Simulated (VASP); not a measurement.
# Mo4N in VASP: single point with PBEsol

Aim: the single point of Mo4N with PBEsol.

All numbers are computed with VASP 6.6.1; they aren't measurements. Logs are shortened: lines on timing, memory, paths and dates and some standing lists are left out, and cuts for length are marked.

## Step 1: The cell of the first run

The cell holds a slab with vacuum, 5 atoms: a = 2.710 Å, b = 2.710 Å, c = 25.638 Å, α = 90.00°, β = 90.00°, γ = 109.47°.

## Step 2: Single point, PBEsol

INCAR reads:

```
PREC     = Accurate       # precision mode
ENCUT    = 520            # plane-wave cutoff, eV
EDIFF    = 1E-7           # SCF threshold, eV
ISMEAR   = 0              # smearing method
SIGMA    = 0.1            # smearing width, eV
LREAL    = F              # projectors in reciprocal space
LASPH    = T              # aspherical terms in the spheres
NELM     = 100            # most SCF steps
ALGO     = Normal         # electronic algorithm
ISIF     = 2              # what is computed and relaxed
LWAVE    = F              # write WAVECAR
LCHARG   = F              # write CHGCAR
LDIPOL   = T            
IDIPOL   = 3            
DIPOL    = 0.5 0.5 0.495
GGA      = PS             # functional
NBANDS   = 38             # bands
```

KPOINTS reads:

```
regular mesh
0
Gamma
  11 11 1
```

POSCAR reads:

```
Mo4N
1.0
    2.7100592319      0.0000000000      0.0000000000
   -0.9033530773      2.5550683471      0.0000000000
    0.0000000000      0.0000000000     25.6382622909
Mo N
4 1
Direct
    0.5000000000      0.5000000000      0.3315357299
    0.0000000000      0.0000000000      0.4178424410
    0.5000000000      0.5000000000      0.5041718993
    0.0000000000      0.0000000000      0.5867100328
    0.0000000000      0.5000000000      0.6357089692
```

Potentials or basis: VASP PAW PBE potentials, release 64 (Mo_sv, N).

Launch:

```console
$ cat potpaw_PBE.64/Mo_sv/POTCAR potpaw_PBE.64/N/POTCAR > POTCAR
$ mpirun -np 1 vasp_std > vasp.out
```

OUTCAR:

```text
PREC = Accurate
   ENCUT = 520
   EDIFF = 1E-7
   ISMEAR = 0
   LREAL = F
   LASPH = T
   NELM = 100
   ISIF = 2
   GGA = PS

 ion  position               nearest neighbor table
   1  0.500  0.500  0.332-   2 2.71   2 2.71   2 3.13   2 3.13
   2  0.000  0.000  0.418-   1 2.71   1 2.71   3 2.71   3 2.71   1 3.13   1 3.13   3 3.13   3 3.13

   3  0.500  0.500  0.504-   4 2.63   4 2.63   2 2.71   2 2.71   4 3.06   4 3.06   2 3.13   2 3.13

   4  0.000  0.000  0.587-   5 1.85   5 1.85   3 2.63   3 2.63   3 3.06   3 3.06
   5  0.000  0.500  0.636-   4 1.85   4 1.85

  LATTYP: Found a base centered orthorhombic cell.
 ALAT       =     3.1293068541
 B/A-ratio  =     1.4142135624
 C/A-ratio  =     8.1929524607

  Lattice vectors:

 A1 = (   2.7100592319,   0.0000000000,   0.0000000000)
 A2 = (  -0.9033530773,   2.5550683471,   0.0000000000)
 A3 = (   0.0000000000,   0.0000000000,  25.6382622909)

Analysis of symmetry for initial positions (statically):
=====================================================================
 Subroutine PRICEL returns:
 Original cell was already a primitive cell.

 Routine SETGRP: Setting up the symmetry group for a
 base centered orthorhombic supercell.

 Subroutine GETGRP returns: Found  2 space group operations
 (whereof  2 operations were pure point group operations)
 out of a pool of  8 trial point group operations.

The static configuration has the point symmetry C_2 .

Analysis of symmetry for dynamics (positions and initial velocities):
=====================================================================
 Subroutine PRICEL returns:
 Original cell was already a primitive cell.

 Routine SETGRP: Setting up the symmetry group for a
 base centered orthorhombic supercell.

 Subroutine GETGRP returns: Found  2 space group operations
 (whereof  2 operations were pure point group operations)
 out of a pool of  8 trial point group operations.

The dynamic configuration has the point symmetry C_2 .

 Subroutine INISYM returns: Found  2 space group operations
 (whereof  2 operations are pure point group operations),
 and found     1 'primitive' translations

----------------------------------------------------------------------------------------

                                     Primitive cell

  volume of cell :     177.5292

[... 100 lines left out ...]
   ISIF   =      2    stress and relaxation
   ISYM   =      2    0-nonsym 1-usesym 2-fastsym
   POTIM  = 0.5000    time-step for ionic-motion
   TEBEG  =    0.0;   TEEND  =   0.0 temperature during run
   PSTRESS=    0.0 pullay stress
   NELECT =      61.0000    total number of electrons
   NUPDOWN=      -1.0000    fix difference up-down
   EMIN   =  10.00;   EMAX   =-10.00  energy-range for DOS
   EFERMI =   0.00;   METHOD = LEGACY
   ISMEAR =     0;   SIGMA  =   0.10  broadening in eV -4-tet -1-fermi 0-gaus
   EFERMI_NEDOS =   21; number of points for ismear=-14 and -15
   IALGO  =     38    algorithm
   IMIX   =      4    mixing-type and parameters
     AMIX     =   0.40;   BMIX     =  1.00
     AMIX_MAG =   1.60;   BMIX_MAG =  1.00
  volume/ion in A,a.u.               =      35.51       239.61
  Fermi-wavevector in a.u.,A,eV,Ry     =   1.146643  2.166841 17.888800  1.314790
  Thomas-Fermi vector in A             =   2.283326
   LORBIT       =      0    0 simple, 1 ext, 2 COOP (PROOUT), +10 PAW based schemes
   GGA     = PS    functional components
   LHFCALC =     F    Hartree Fock is set to
   AEXX    =    0.0000 exact exchange contribution
   IVDW    =     0    specifies the selected vdW correction
   LEPSILON=     F    determine dielectric tensor
   LRPA    =     F    only Hartree local field effects (RPA)
 non-spin polarized calculation
 Gauss-broadening in eV      SIGMA  =   0.10
  energy-cutoff  :      520.00
  volume of cell :      177.53
 maximum number of plane-waves:      4832
   NGX = 11   NGY = 11   NGZ = 95

 dipolmoment           0.000000      0.000000     -0.135411 electrons x Angstroem

 number of electron      60.9999989 magnetization

 dipolmoment           0.000000      0.000000      0.065493 electrons x Angstroem

 Free energy of the ion-electron system (eV)
  ---------------------------------------------------
  ext. energy  EPLUGINS =         0.00000000
  ---------------------------------------------------
  free energy    TOTEN  =       -52.86032001 eV

  energy without entropy =      -52.84259410  energy(sigma->0) =      -52.85145706

 E-fermi :   1.2015     XC(G=0):  -5.8128

 val. band max:        1.1964065169   @ k =   0.2727  -0.3636   0.0000
 cond. band min:       1.2025385162   @ k =  -0.2727   0.1818   0.0000
 fundamental gap:      0.0061319993
 Fermi energy:         1.2014769876

 k-point     1 :       0.0000    0.0000    0.0000
  band No.  band energies     occupation
      1     -60.3259      2.00000
      2     -59.9353      2.00000
      3     -59.7195      2.00000
      4     -59.6664      2.00000
      5     -34.8524      2.00000
      6     -34.3899      2.00000
[... 973 lines left out ...]
     37       3.4422      0.00000
     38       3.7382      0.00000

 [... further k-points ...]

------------------------ aborting loop because EDIFF is reached ----------------------------------------

 vacuum level on the upper side and lower side of the slab       (xc-potential included)         0.829        -0.846

  FORCE on cell =-STRESS in cart. coord.  units (eV):
  Direction    XX          YY          ZZ          XY          YZ          ZX
  --------------------------------------------------------------------------------------
  -------------------------------------------------------------------------------------
  Total        2.8062301      5.6808942      2.3721095     -2.2865367      0.0000000      0.0000000
  in kB       25.3258463     51.2693010     21.4079665    -20.6356840      0.0000000      0.0000000
  external PRESSURE =      32.6677046 kB  Pullay stress =       0.0000000 kB

 VOLUME and BASIS-vectors are now :
 -----------------------------------------------------------------------------
  energy-cutoff  :      520.00
  volume of cell :      177.53
      direct lattice vectors                 reciprocal lattice vectors
     2.710059232  0.000000000  0.000000000     0.368995625  0.130459654  0.000000000
    -0.903353077  2.555068347  0.000000000     0.000000000  0.391378963  0.000000000
     0.000000000  0.000000000 25.638262291     0.000000000  0.000000000  0.039004204

 POSITION                                       TOTAL-FORCE (eV/Angst)
 -----------------------------------------------------------------------------------
      0.90335      1.27753      8.50000        -0.000000      0.000000      0.688688
      0.00000      0.00000     10.71275         0.000000      0.000000     -0.811723
      0.90335      1.27753     12.92609         0.000000      0.000000     -1.566035
      0.00000      0.00000     15.04223         0.000000      0.000000      1.617152
     -0.45168      1.27753     16.29847        -0.000000      0.000000      0.071918
 -----------------------------------------------------------------------------------
    total drift:                               -0.000000     -0.000000     -0.000565

  FREE ENERGIE OF THE ION-ELECTRON SYSTEM (eV)
  ---------------------------------------------------
  free  energy   TOTEN  =       -52.8603200144 eV

  energy  without entropy=      -52.8425941031  energy(sigma->0) =      -52.85145706

 vacuum level on the upper side and lower side of the slab         7.639         5.927
```

stdout:

```text
POSCAR found type information on POSCAR MoN
 POSCAR found :  2 types and       5 ions
 scaLAPACK will be used
 -----------------------------------------------------------------------------
|                                                                             |
|                                                                             |
|     You enforced a specific xc type in the INCAR file but a different       |
|     I HOPE YOU KNOW WHAT YOU ARE DOING!                                     |
|                                                                             |
 -----------------------------------------------------------------------------

 LDA part: xc-table for (Slater+PW92), standard interpolation
 POSCAR, INCAR and KPOINTS ok, starting setup
 FFT: planning ... GRIDC
 FFT: planning ... GRID_SOFT
 FFT: planning ... GRID
 WAVECAR not read
 entering main loop
```

Wall time 6.9 min (1 thread of Intel Xeon 6975P-C (Granite Rapids), shared host); peak memory 0.46 GiB.

Results:

| Quantity | Value |
| --- | --- |
| Free energy | -52.8603 eV |
| Largest force | 1.617 eV/Å |
| Band gap on the k mesh | zero (an odd number of electrons rules out a gap without spin polarisation) |

Forces in eV/Å, atoms in the order of the input:
```
Mo   0.000  0.000  0.689
Mo   0.000  0.000 -0.812
Mo   0.000  0.000 -1.566
Mo   0.000  0.000  1.617
N    0.000  0.000  0.072
```

Caveat: the PAW data sets were made with another functional, which shifts forces and pressure a little.
